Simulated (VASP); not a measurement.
# Li (Im-3m) in VASP: notebook, part 2 of 2

VASP 6.6.1.

## 3. Single point, RPBE

This run uses another cell than the first one, of 21.06 Å³/atom, 0.975 times its volume.

INCAR reads:

```
SYSTEM = Li
PREC     = Accurate       ! precision mode
ENCUT    = 520            ! plane-wave cutoff, eV
EDIFF    = 1E-6           ! SCF threshold, eV
ISMEAR   = -1             ! smearing method
SIGMA    = 0.05           ! smearing width, eV
LREAL    = .FALSE.        ! projectors in reciprocal space
LASPH    = .TRUE.         ! aspherical terms in the spheres
NELM     = 60             ! most SCF steps
ALGO     = Normal         ! electronic algorithm
ISIF     = 2              ! what is computed and relaxed
LWAVE    = .FALSE.        ! write WAVECAR
LCHARG   = .FALSE.        ! write CHGCAR
GGA      = RP             ! functional
NBANDS   = 8              ! bands
```

KPOINTS reads:

```
Automatic mesh
0
G
  11 11 11
  0 0 0
```

POSCAR reads:

```
Li
1.0
   -1.7396384746      1.7396384746      1.7396384746
    1.7396384746     -1.7396384746      1.7396384746
    1.7396384746      1.7396384746     -1.7396384746
Li
1
Direct
    0.0000000000      0.0000000000      0.0000000000
```

Potentials or basis: VASP PAW PBE potentials, release 64 (Li_sv).

On the command line:

```bash
cat potpaw_PBE.64/Li_sv/POTCAR > POTCAR
mpirun -np 1 vasp_std > vasp.out
```

OUTCAR:

```text
SYSTEM = Li
   PREC = Accurate
   ENCUT = 520
   EDIFF = 1E-6
   ISMEAR = -1
   LREAL = .FALSE.
   LASPH = .TRUE.
   NELM = 60
   ISIF = 2
   GGA = RP

 ion  position               nearest neighbor table
   1  0.000  0.000  0.000-

  LATTYP: Found a body centered cubic cell.
 ALAT       =     3.4792769492

  Lattice vectors:

 A1 = (  -1.7396384746,   1.7396384746,   1.7396384746)
 A2 = (   1.7396384746,  -1.7396384746,   1.7396384746)
 A3 = (   1.7396384746,   1.7396384746,  -1.7396384746)

Analysis of symmetry for initial positions (statically):
=====================================================================
 Subroutine PRICEL returns:
 Original cell was already a primitive cell.

 Routine SETGRP: Setting up the symmetry group for a
 body centered cubic supercell.

 Subroutine GETGRP returns: Found 48 space group operations
 (whereof 48 operations were pure point group operations)
 out of a pool of 48 trial point group operations.

The static configuration has the point symmetry O_h .

Analysis of symmetry for dynamics (positions and initial velocities):
=====================================================================
 Subroutine PRICEL returns:
[... 152 lines left out ...]

  energy without entropy =       -1.81289864  energy(sigma->0) =       -1.81475293

 E-fermi :   0.6012     XC(G=0):  -6.9181

 val. band max:        0.5995668219   @ k =   0.4545   0.0000   0.0000
 cond. band min:       0.7693345355   @ k =   0.1818   0.1818   0.1818
 fundamental gap:      0.1697677136
 Fermi energy:         0.6011751597

 k-point     1 :       0.0000    0.0000    0.0000
  band No.  band energies     occupation
      1     -46.2064      2.00000
      2      -2.9382      2.00000
      3      15.0300      0.00000
      4      15.0300      0.00000
      5      15.0302      0.00000
      6      19.4739      0.00000
      7      19.4739      0.00000
      8      19.4740      0.00000
[... 243 lines left out ...]
 k-point    24 :       0.3636    0.1818    0.0909
  band No.  band energies     occupation
      1     -46.1895      2.00000
      2       1.8026      0.00000
      3       3.7759      0.00000
      4       7.1838      0.00000
      5       9.6987      0.00000
      6      19.6782      0.00000
      7      20.6487      0.00000
      8      23.9190      0.00000

 [... further k-points ...]
[... 5 lines left out ...]
  --------------------------------------------------------------------------------------
  -------------------------------------------------------------------------------------
  Total       -0.0115285     -0.0115285     -0.0115285      0.0000000     -0.0000000     -0.0000000
  in kB       -0.8770952     -0.8770952     -0.8770952      0.0000000     -0.0000000     -0.0000000
  external PRESSURE =      -0.8770952 kB  Pullay stress =       0.0000000 kB

 VOLUME and BASIS-vectors are now :
 -----------------------------------------------------------------------------
  energy-cutoff  :      520.00
  volume of cell :       21.06
      direct lattice vectors                 reciprocal lattice vectors
    -1.739638475  1.739638475  1.739638475     0.000000000  0.287416039  0.287416039
     1.739638475 -1.739638475  1.739638475     0.287416039  0.000000000  0.287416039
     1.739638475  1.739638475 -1.739638475     0.287416039  0.287416039  0.000000000

 POSITION                                       TOTAL-FORCE (eV/Angst)
 -----------------------------------------------------------------------------------
      0.00000      0.00000      0.00000         0.000000      0.000000      0.000000
 -----------------------------------------------------------------------------------
    total drift:                                0.000000      0.000000     -0.000000

  FREE ENERGIE OF THE ION-ELECTRON SYSTEM (eV)
  ---------------------------------------------------
  free  energy   TOTEN  =        -1.8166072294 eV

  energy  without entropy=       -1.8128986387  energy(sigma->0) =       -1.81475293
```

stdout:

```text
POSCAR found type information on POSCAR Li
 POSCAR found :  1 types and       1 ions
 scaLAPACK will be used
 -----------------------------------------------------------------------------
|                                                                             |
|                                                                             |
|     You enforced a specific xc type in the INCAR file but a different       |
|     I HOPE YOU KNOW WHAT YOU ARE DOING!                                     |
|                                                                             |
 -----------------------------------------------------------------------------

 LDA part: xc-table for (Slater+PW92), standard interpolation
 POSCAR, INCAR and KPOINTS ok, starting setup
 FFT: planning ... GRIDC
 FFT: planning ... GRID_SOFT
 FFT: planning ... GRID
 WAVECAR not read
 entering main loop
```

It took 3.2 s on 1 thread of Intel Xeon 6975P-C (Granite Rapids), shared host; peak memory 0.13 GiB.

Results:

```yaml
Free_energy: -1.8166 eV
Band_gap_on_the_k_mesh: none (metal or under the smearing width)
```

Caveat: the cutoff is under 1.25 times the usual one of these potentials, so pressure, stress and relaxed cells hold a basis-set (Pulay) error; the PAW data sets were made with another functional, which shifts forces and pressure a little.

## 4. Relaxation of cell and atoms, PBEsol+D3(BJ)

INCAR reads:

```
ALGO = Normal ; EDIFF = 1E-6
EDIFFG = -0.02 ; ENCUT = 600
GGA = PS ; IBRION = 2
ISIF = 3 ; ISMEAR = -1
IVDW = 12 ; LASPH = T
LCHARG = F ; LREAL = F
LWAVE = F ; NELM = 100
NSW = 80 ; PREC = Accurate
SIGMA = 0.05
```

KPOINTS reads:

```
k-points
0
Gamma
  11 11 11
```

POSCAR reads:

```
Li
1.0
   -1.7546500000      1.7546500000      1.7546500000
    1.7546500000     -1.7546500000      1.7546500000
    1.7546500000      1.7546500000     -1.7546500000
Li
1
Direct
    0.0000000000      0.0000000000      0.0000000000
```

On the command line:

```bash
cat potpaw_PBE.64/Li_sv/POTCAR > POTCAR
mpirun -np 1 vasp_std > vasp.out
```

Run time: 7.6 s. Hardware: 1 thread of Intel Xeon 6975P-C (Granite Rapids), shared host; peak memory 0.14 GiB.

Results (log left out):

```yaml
Free_energy: -2.1319 eV
Relaxed_volume: 18.29 Å³/atom
Relaxed_cell: a = 2.875 Å, b = 2.875 Å, c = 2.875 Å, α = 109.47°, β = 109.47°, γ = 109.47°
Space_group_after_relaxing_to_0.05_Å: Im-3m (No. 229)
Energy_gained_by_relaxing: 24.7 meV/atom
Ionic_steps: 5
Pressure_after_relaxing: -0.1 GPa
Band_gap_on_the_k_mesh: none (metal or under the smearing width)
Dispersion_energy_per_atom: -0.166 eV
```

Step by step:
```csv
step,energy change (eV),largest force (eV/Å),pressure (GPa),volume (Å³)
1,0.0000,0.0000,-2.01,21.61
2,-0.0097,0.0000,-1.67,20.77
3,-0.0229,0.0000,-0.66,19.02
4,-0.0061,0.0000,2.86,15.83
5,-0.0247,0.0000,-0.11,18.29
```

Final structure:
```
Li
1.0
    -1.65987    1.65987    1.65987
     1.65987   -1.65987    1.65987
     1.65987    1.65987   -1.65987
Li
1
Direct
  0.00000 0.00000 0.00000
```

Levels at points of the mesh, in eV from the Fermi level:
| k point | band 1 | band 2 | band 3 | band 4 | band 5 |
| --- | --- | --- | --- | --- | --- |
| (0.00, 0.00, 0.00) | -45.75 | -3.70 | 15.71 | 15.71 | 15.71 |

Caveat: the cutoff is under 1.25 times the usual one of these potentials, so pressure, stress and relaxed cells hold a basis-set (Pulay) error; the volume moved by over 15 % at a fixed basis, so the end points are rough; the PAW data sets were made with another functional, which shifts forces and pressure a little; the volume moved by -15 % from the deposited cell, more than functionals usually miss; pairwise dispersion overbinds metals, which lowers pressure and volume.

## 5. The runs side by side

```csv
task,level,cell,cutoff (eV),smearing,gap on the mesh (eV)
single point,PBE,"Im-3m, 21.61 Å³/atom",520,gaussian 0.022 eV,none
single point,RPBE,"Im-3m, 21.06 Å³/atom",520,fermi-dirac 0.05 eV,none
relaxation of cell and atoms,PBEsol+D3(BJ),relaxed,600,fermi-dirac 0.05 eV,none
```

Alike in all rows: potentials or basis VASP PAW PBE potentials, release 64 (Li_sv); no spin polarisation; k mesh 11 × 11 × 11.

Caveats: the cutoff is under 1.25 times the usual one of these potentials, so pressure, stress and relaxed cells hold a basis-set (Pulay) error; the PAW data sets were made with another functional, which shifts forces and pressure a little (some runs); the volume moved by over 15 % at a fixed basis, so the end points are rough (some runs); the volume moved by -15 % from the deposited cell, more than functionals usually miss (some runs); pairwise dispersion overbinds metals, which lowers pressure and volume (some runs).

Total energies depend on the potentials used, so only differences within one code and one set of settings carry meaning.

## 6. Comparison with measurements

Step 4. The cell as given is a measured one (21.61 Å³/atom); PBEsol+D3(BJ) puts the equilibrium volume -15.3 % from it, thermal expansion not counted.
